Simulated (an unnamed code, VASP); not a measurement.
# Cross-check of GeSe between VASP and the unnamed code, part 2 of 2

One calculation is typed for both programs; each brings its own data sets. How far apart do they land? Of the first pair: The structure shown is the start of the unnamed-code relaxation below; VASP solves that cell, so the two are compared at the walk's first step.

VASP 6.6.1 and the unnamed code.

So far: The starting structure; the unnamed code: relaxation, PBE with D3(BJ); VASP: single point, PBE with D3(BJ), start cell, pair 1.

## (3) VASP: single point, PBE with D3(BJ), start cell, pair 1 (continued)

Level of this step: PBE with D3(BJ); plane waves and PAW (Ge_d, Se) (VASP).

Numbers of over 12 decimals in the logs are rounded to 6 here.

Parts of OUTCAR (step 3):

```text
ion  position               nearest neighbor table
   1  0.125  0.750  0.891-   6 2.58   8 2.60   8 2.60
   2  0.625  0.750  0.609-   5 2.58   7 2.60   7 2.60
   3  0.375  0.250  0.391-   8 2.58   6 2.60   6 2.60
   4  0.875  0.250  0.109-   7 2.58   5 2.60   5 2.60
   5  0.855  0.750  0.503-   2 2.58   4 2.60   4 2.60
   6  0.355  0.750  0.997-   1 2.58   3 2.60   3 2.60
   7  0.645  0.250  0.003-   4 2.58   2 2.60   2 2.60
   8  0.145  0.250  0.497-   3 2.58   1 2.60   1 2.60

  LATTYP: Found a simple orthorhombic cell.
 ALAT       =     3.9221490000
 B/A-ratio  =     1.0956562334
 C/A-ratio  =     2.8064357065

 Subroutine GETGRP returns: Found  8 space group operations
 (whereof  2 operations were pure point group operations)

The static configuration has the point symmetry S_2 .
 The point group associated with its full space group is D_2h.

 Found     75 irreducible k-points:

   k-points           NKPTS =     75   k-points in BZ     NKDIM =     75   number of bands    NBANDS=     49

   dimension x,y,z NGX =    80 NGY =   28 NGZ =   28
   dimension x,y,z NGXF=   160 NGYF=   56 NGZF=   56

   ENCUT  =  410.0 eV  30.13 Ry    5.49 a.u.  18.17  6.48  7.09*2*pi/ulx,y,z

   NELECT =      80.0000    total number of electrons

 k-points in reciprocal lattice and weights: Automatic mesh
   0.00000000  0.00000000  0.00000000       0.004
   0.25000000  0.00000000  0.00000000       0.008
   0.50000000  0.00000000  0.00000000       0.004
   0.00000000  0.12500000  0.00000000       0.008
   0.25000000  0.12500000  0.00000000       0.016
   0.50000000  0.12500000  0.00000000       0.008
   0.00000000  0.25000000  0.00000000       0.008
   0.25000000  0.25000000  0.00000000       0.016
   0.50000000  0.25000000  0.00000000       0.008
[...]
0.25000000  0.50000000  0.50000000       0.008
   0.50000000  0.50000000  0.50000000       0.004

 average (electrostatic) potential at core
       1 -74.9846       2 -74.9846       3 -74.9846       4 -74.9846       5 -54.0316
       6 -54.0317       7 -54.0317       8 -54.0316

 E-fermi :   4.6063

 k-point     1 :       0.0000    0.0000    0.0000
  band No.  band energies     occupation
    ...
     36       2.5037      2.00000
     37       2.6953      2.00000
     38       3.0686      2.00000
     39       3.5401      2.00000
     40       3.9887      2.00000
     41       4.9026      0.00000
     42       6.9105      0.00000
     43       6.9743      0.00000
     44       6.9871      0.00000
     45       7.3468      0.00000
    ...

 k-point     2 :       0.2500    0.0000    0.0000
  band No.  band energies     occupation
    ...
     36       2.4026      2.00000
     37       2.5928      2.00000
     38       2.6121      2.00000
     39       3.6632      2.00000
     40       3.9600      2.00000
     41       5.5850      0.00000
     42       6.7235      0.00000
     43       6.7668      0.00000
     44       7.1410      0.00000
     45       7.5085      0.00000
    ...

 k-point     3 :       0.5000    0.0000    0.0000
  band No.  band energies     occupation
    ...
     36       2.2719      2.00000
     37       2.3962      2.00000
     38       2.3962      2.00000
     39       3.8422      2.00000
     40       3.8422      2.00000
     41       6.6336      0.00000
     42       6.6336      0.00000
     43       6.6495      0.00000
     44       6.6496      0.00000
     45       7.7241      0.00000
    ...

 Edisp (eV)   -2.86975

  Total       0.47519     0.95352     2.00988     0.00000     0.00000     0.00000
  in kB       4.10369     8.23453    17.35714     0.00000     0.00000     0.00000
  external pressure =        9.90 kB  Pullay stress =        0.00 kB

  energy-cutoff  :      410.00
  volume of cell :      185.52
      direct lattice vectors                 reciprocal lattice vectors
    11.007259000  0.000000000  0.000000000     0.090849139  0.000000000  0.000000000
     0.000000000  3.922149000  0.000000000     0.000000000  0.254962267  0.000000000
     0.000000000  0.000000000  4.297327000     0.000000000  0.000000000  0.232702794

 POSITION                                       TOTAL-FORCE (eV/Angst)
 -----------------------------------------------------------------------------------
      1.37236      2.94161      3.82993        -0.038436      0.000000      0.067255
      6.87599      2.94161      2.61606        -0.038436     -0.000000     -0.067255
      4.13127      0.98054      1.68126         0.038436      0.000000      0.067255
      9.63490      0.98054      0.46740         0.038436     -0.000000     -0.067255
      9.41480      2.94161      2.16207         0.021688      0.000000      0.064931
      3.91118      2.94161      4.28392         0.021688     -0.000000     -0.064931
      7.09608      0.98054      0.01340        -0.021688      0.000000      0.064931
      1.59245      0.98054      2.13526        -0.021688     -0.000000     -0.064931
 -----------------------------------------------------------------------------------
    total drift:                               -0.000061     -0.000904      0.000182

  FREE ENERGIE OF THE ION-ELECTRON SYSTEM (eV)
  ---------------------------------------------------
  free  energy   TOTEN  =       -36.6919436616 eV

  energy  without entropy=      -36.6919436616  energy(sigma->0) =      -36.69194366

 total charge
# of ion       s       p       d       tot
------------------------------------------
    1        1.317   0.789  10.022  12.128
    2        1.317   0.789  10.022  12.128
    3        1.317   0.789  10.022  12.128
    4        1.317   0.789  10.022  12.128
    5        1.475   2.310   0.034   3.819
    6        1.475   2.310   0.034   3.819
    7        1.475   2.310   0.034   3.819
    8        1.475   2.310   0.034   3.819
--------------------------------------------------
tot         11.166  12.399  40.224  63.789

[... 3 further parts left out ...]
```

The run ends at a pressure of 0.99 GPa, with forces up to 0.077 eV/Å.

## (4) Comparison

Known differences besides the potentials themselves: the data sets hold 120 valence electrons in the unnamed code (on its PAW soft_1 files) and 80 in VASP; the cutoff is 420 eV in the unnamed code and 410 eV in VASP. Total energies have different zeros and are not compared.

Forces (eV/Å; atoms numbered as in POSCAR):

| atom | unnamed code x, y, z | VASP x, y, z |
| --- | --- | --- |
| Ge1 | -0.026, 0.000, 0.057 | -0.038, 0.000, 0.067 |
| Ge2 | -0.026, 0.000, -0.057 | -0.038, 0.000, -0.067 |
| Ge3 | 0.026, 0.000, 0.057 | 0.038, 0.000, 0.067 |
| Ge4 | 0.026, 0.000, -0.057 | 0.038, 0.000, -0.067 |
| Se5 | 0.013, 0.000, 0.055 | 0.022, 0.000, 0.065 |
| Se6 | 0.013, 0.000, -0.055 | 0.022, 0.000, -0.065 |
| Se7 | -0.013, 0.000, 0.055 | -0.022, 0.000, 0.065 |
| Se8 | -0.013, 0.000, -0.055 | -0.022, 0.000, -0.065 |

The forces differ by 8.8 meV/Å r.m.s., which is 20.9 % of the r.m.s. force of 0.042 eV/Å (both taken over all components).

## (5) the unnamed code: relaxation, PBE with D3(BJ)

This run makes the geometry at which the two programs are then compared. The cell compared in this pair holds 187.14 Å³, against 185.52 Å³ for the pair before.

The structure compared here is the end of the unnamed-code relaxation.

This is the run of step 2 again, met here at its other cell.

## (6) VASP: single point, PBE with D3(BJ), cell relaxed in part, pair 2

The same cell, functional, mesh and smearing now go to VASP, with its own data sets.

Input file INCAR:

```
SYSTEM = GeSe
PREC = Accurate
ENCUT = 500
EDIFF = 1E-06
NELM = 120
ISMEAR = 0
SIGMA = 0.02
LREAL = .FALSE.
ALGO = Normal
GGA = PE
IVDW = 12
NBANDS = 49
LORBIT = 11
LWAVE = .FALSE.
LCHARG = .FALSE.
ISIF = 2
LASPH = .TRUE.
GGA_COMPAT = .FALSE.
EFERMI = MIDGAP
KPAR = 2
```

Input file POSCAR:

```
GeSe
1.0
   11.0329435322      0.0000000000      0.0000000000
    0.0000000000      3.9470941710      0.0000000000
    0.0000000000      0.0000000000      4.2973267802
Ge Se
4 4
Direct
    0.1255208297      0.7500000000      0.8939031274
    0.6255208297      0.7500000000      0.6060968726
    0.3744791703      0.2500000000      0.3939031274
    0.8744791703      0.2500000000      0.1060968726
    0.8557269813      0.7500000000      0.5037602724
    0.3557269813      0.7500000000      0.9962397276
    0.6442730187      0.2500000000      0.0037602724
    0.1442730187      0.2500000000      0.4962397276
```

Input file KPOINTS:

```
Automatic mesh
0
Gamma
4 8 8
0 0 0
```

Potentials, in the order of the species: Ge_d and Se (PBE family, release 64).

Run with:

```sh
mpirun -np 2 vasp_std
```

What it wrote:

```text
[... set-up lines as in an earlier step ...]
 entering main loop
       N       E                     dE             d eps       ncg     rms          rms(c)
DAV:   1     0.902019347935E+03    0.90202E+03   -0.35691E+04  9279   0.338E+03
DAV:   2     0.145790089718E+03   -0.75623E+03   -0.72592E+03  7358   0.952E+02
DAV:   3    -0.199482165656E+02   -0.16574E+03   -0.15787E+03  8460   0.225E+02
DAV:   4    -0.337550085306E+02   -0.13807E+02   -0.13542E+02  8843   0.711E+01
[...]
DAV:  11    -0.338365048707E+02   -0.32097E-04   -0.67810E-05  9232   0.514E-02    0.134E-02
DAV:  12    -0.338364990104E+02    0.58603E-05   -0.14708E-05  7643   0.188E-02    0.336E-03
DAV:  13    -0.338364994868E+02   -0.47636E-06   -0.27931E-06  6555   0.987E-03
   1 F= -.36700779E+02 E0= -.36700779E+02  d E =-.128539-101
```

From OUTCAR (step 6):

```text
 Edisp (eV)   -2.86428

  Total       0.03281     0.00833     1.12868     0.00000    -0.00000     0.00000
  in kB       0.28086     0.07130     9.66309     0.00000    -0.00000     0.00000
  external pressure =        3.34 kB  Pullay stress =        0.00 kB

 POSITION                                       TOTAL-FORCE (eV/Angst)
 -----------------------------------------------------------------------------------
      1.38486      2.96032      3.84139        -0.013749     -0.000000      0.011682
      6.90134      2.96032      2.60460        -0.013749     -0.000000     -0.011682
      4.13161      0.98677      1.69273         0.013749      0.000000      0.011682
      9.64808      0.98677      0.45593         0.013749      0.000000     -0.011682
      9.44119      2.96032      2.16482         0.009227      0.000000      0.009799
      3.92472      2.96032      4.28117         0.009227     -0.000000     -0.009799
      7.10823      0.98677      0.01616        -0.009227      0.000000      0.009799
      1.59176      0.98677      2.13250        -0.009227     -0.000000     -0.009799
 -----------------------------------------------------------------------------------
    total drift:                               -0.000000      0.000000      0.000000

  FREE ENERGIE OF THE ION-ELECTRON SYSTEM (eV)
  ---------------------------------------------------
  free  energy   TOTEN  =       -36.7007792313 eV

  energy  without entropy=      -36.7007792313  energy(sigma->0) =      -36.70077923

[... 1 part as in an earlier step ...]

[... 2 further parts left out ...]
[key lines of the parts left out:]
E-fermi :   4.5251
```

The run ends at a pressure of 0.33 GPa, with forces up to 0.018 eV/Å.

## (7) Comparison

What differs besides the data sets and the points named for the pairs above, as far as they apply: the data sets hold 120 valence electrons in the unnamed code (on its PAW soft_1 files) and 80 in VASP; the cutoff is 420 eV in the unnamed code and 500 eV in VASP; the unnamed code's pressure holds a Pulay correction, VASP's none. Total energies have different zeros and are not compared.

The two programs side by side:

| quantity | unnamed code | VASP | difference |
| --- | --- | --- | --- |
| pressure (GPa) | 0.32 | 0.33 | -0.01 |
| gap on the k mesh (eV) | 0.607 | 0.601 | +0.006 |

The largest component of a force difference here is 14 meV/Å. A gap on the mesh is an upper bound, since the band edges may lie between its points.

## (8) Results

```json
{
  "r.m.s. force difference (single point, PBE with D3(BJ), start cell, pair 1)": "8.8 meV/Å",
  "difference in gap on the k mesh (single point, PBE with D3(BJ), cell relaxed in part, pair 2)": "0.0060 eV",
  "r.m.s. force difference (single point, PBE with D3(BJ), cell relaxed in part, pair 2)": "9.2 meV/Å"
}
```

In words: The r.m.s. force difference is 9.2 meV/Å (single point, PBE with D3(BJ), cell relaxed in part, pair 2), within the 12 meV/Å picked in this series as the mark of a large difference. The data sets hold unlike numbers of valence electrons (120 in the unnamed code and 80 in VASP), so part of the differences may come from the potentials. Such differences can come from data sets, numerical settings and the points named under the comparisons, not from the functional's error against experiment.

[Lines on the potential files, build, host, timing and source positions are cut from VASP's logs without a mark.]

[Logs are printed without paths, hosts, clocks, repeated set-up lines and the standing remarks that a program may print on its own settings, such as how far it seeks lower states.]

[Hosts, paths, dates, database ids (printed as entryN), source tags and the programs' standing remarks are cut or masked in the printed files.]

[VASP runs that did not converge can be left out without a line of their own.]
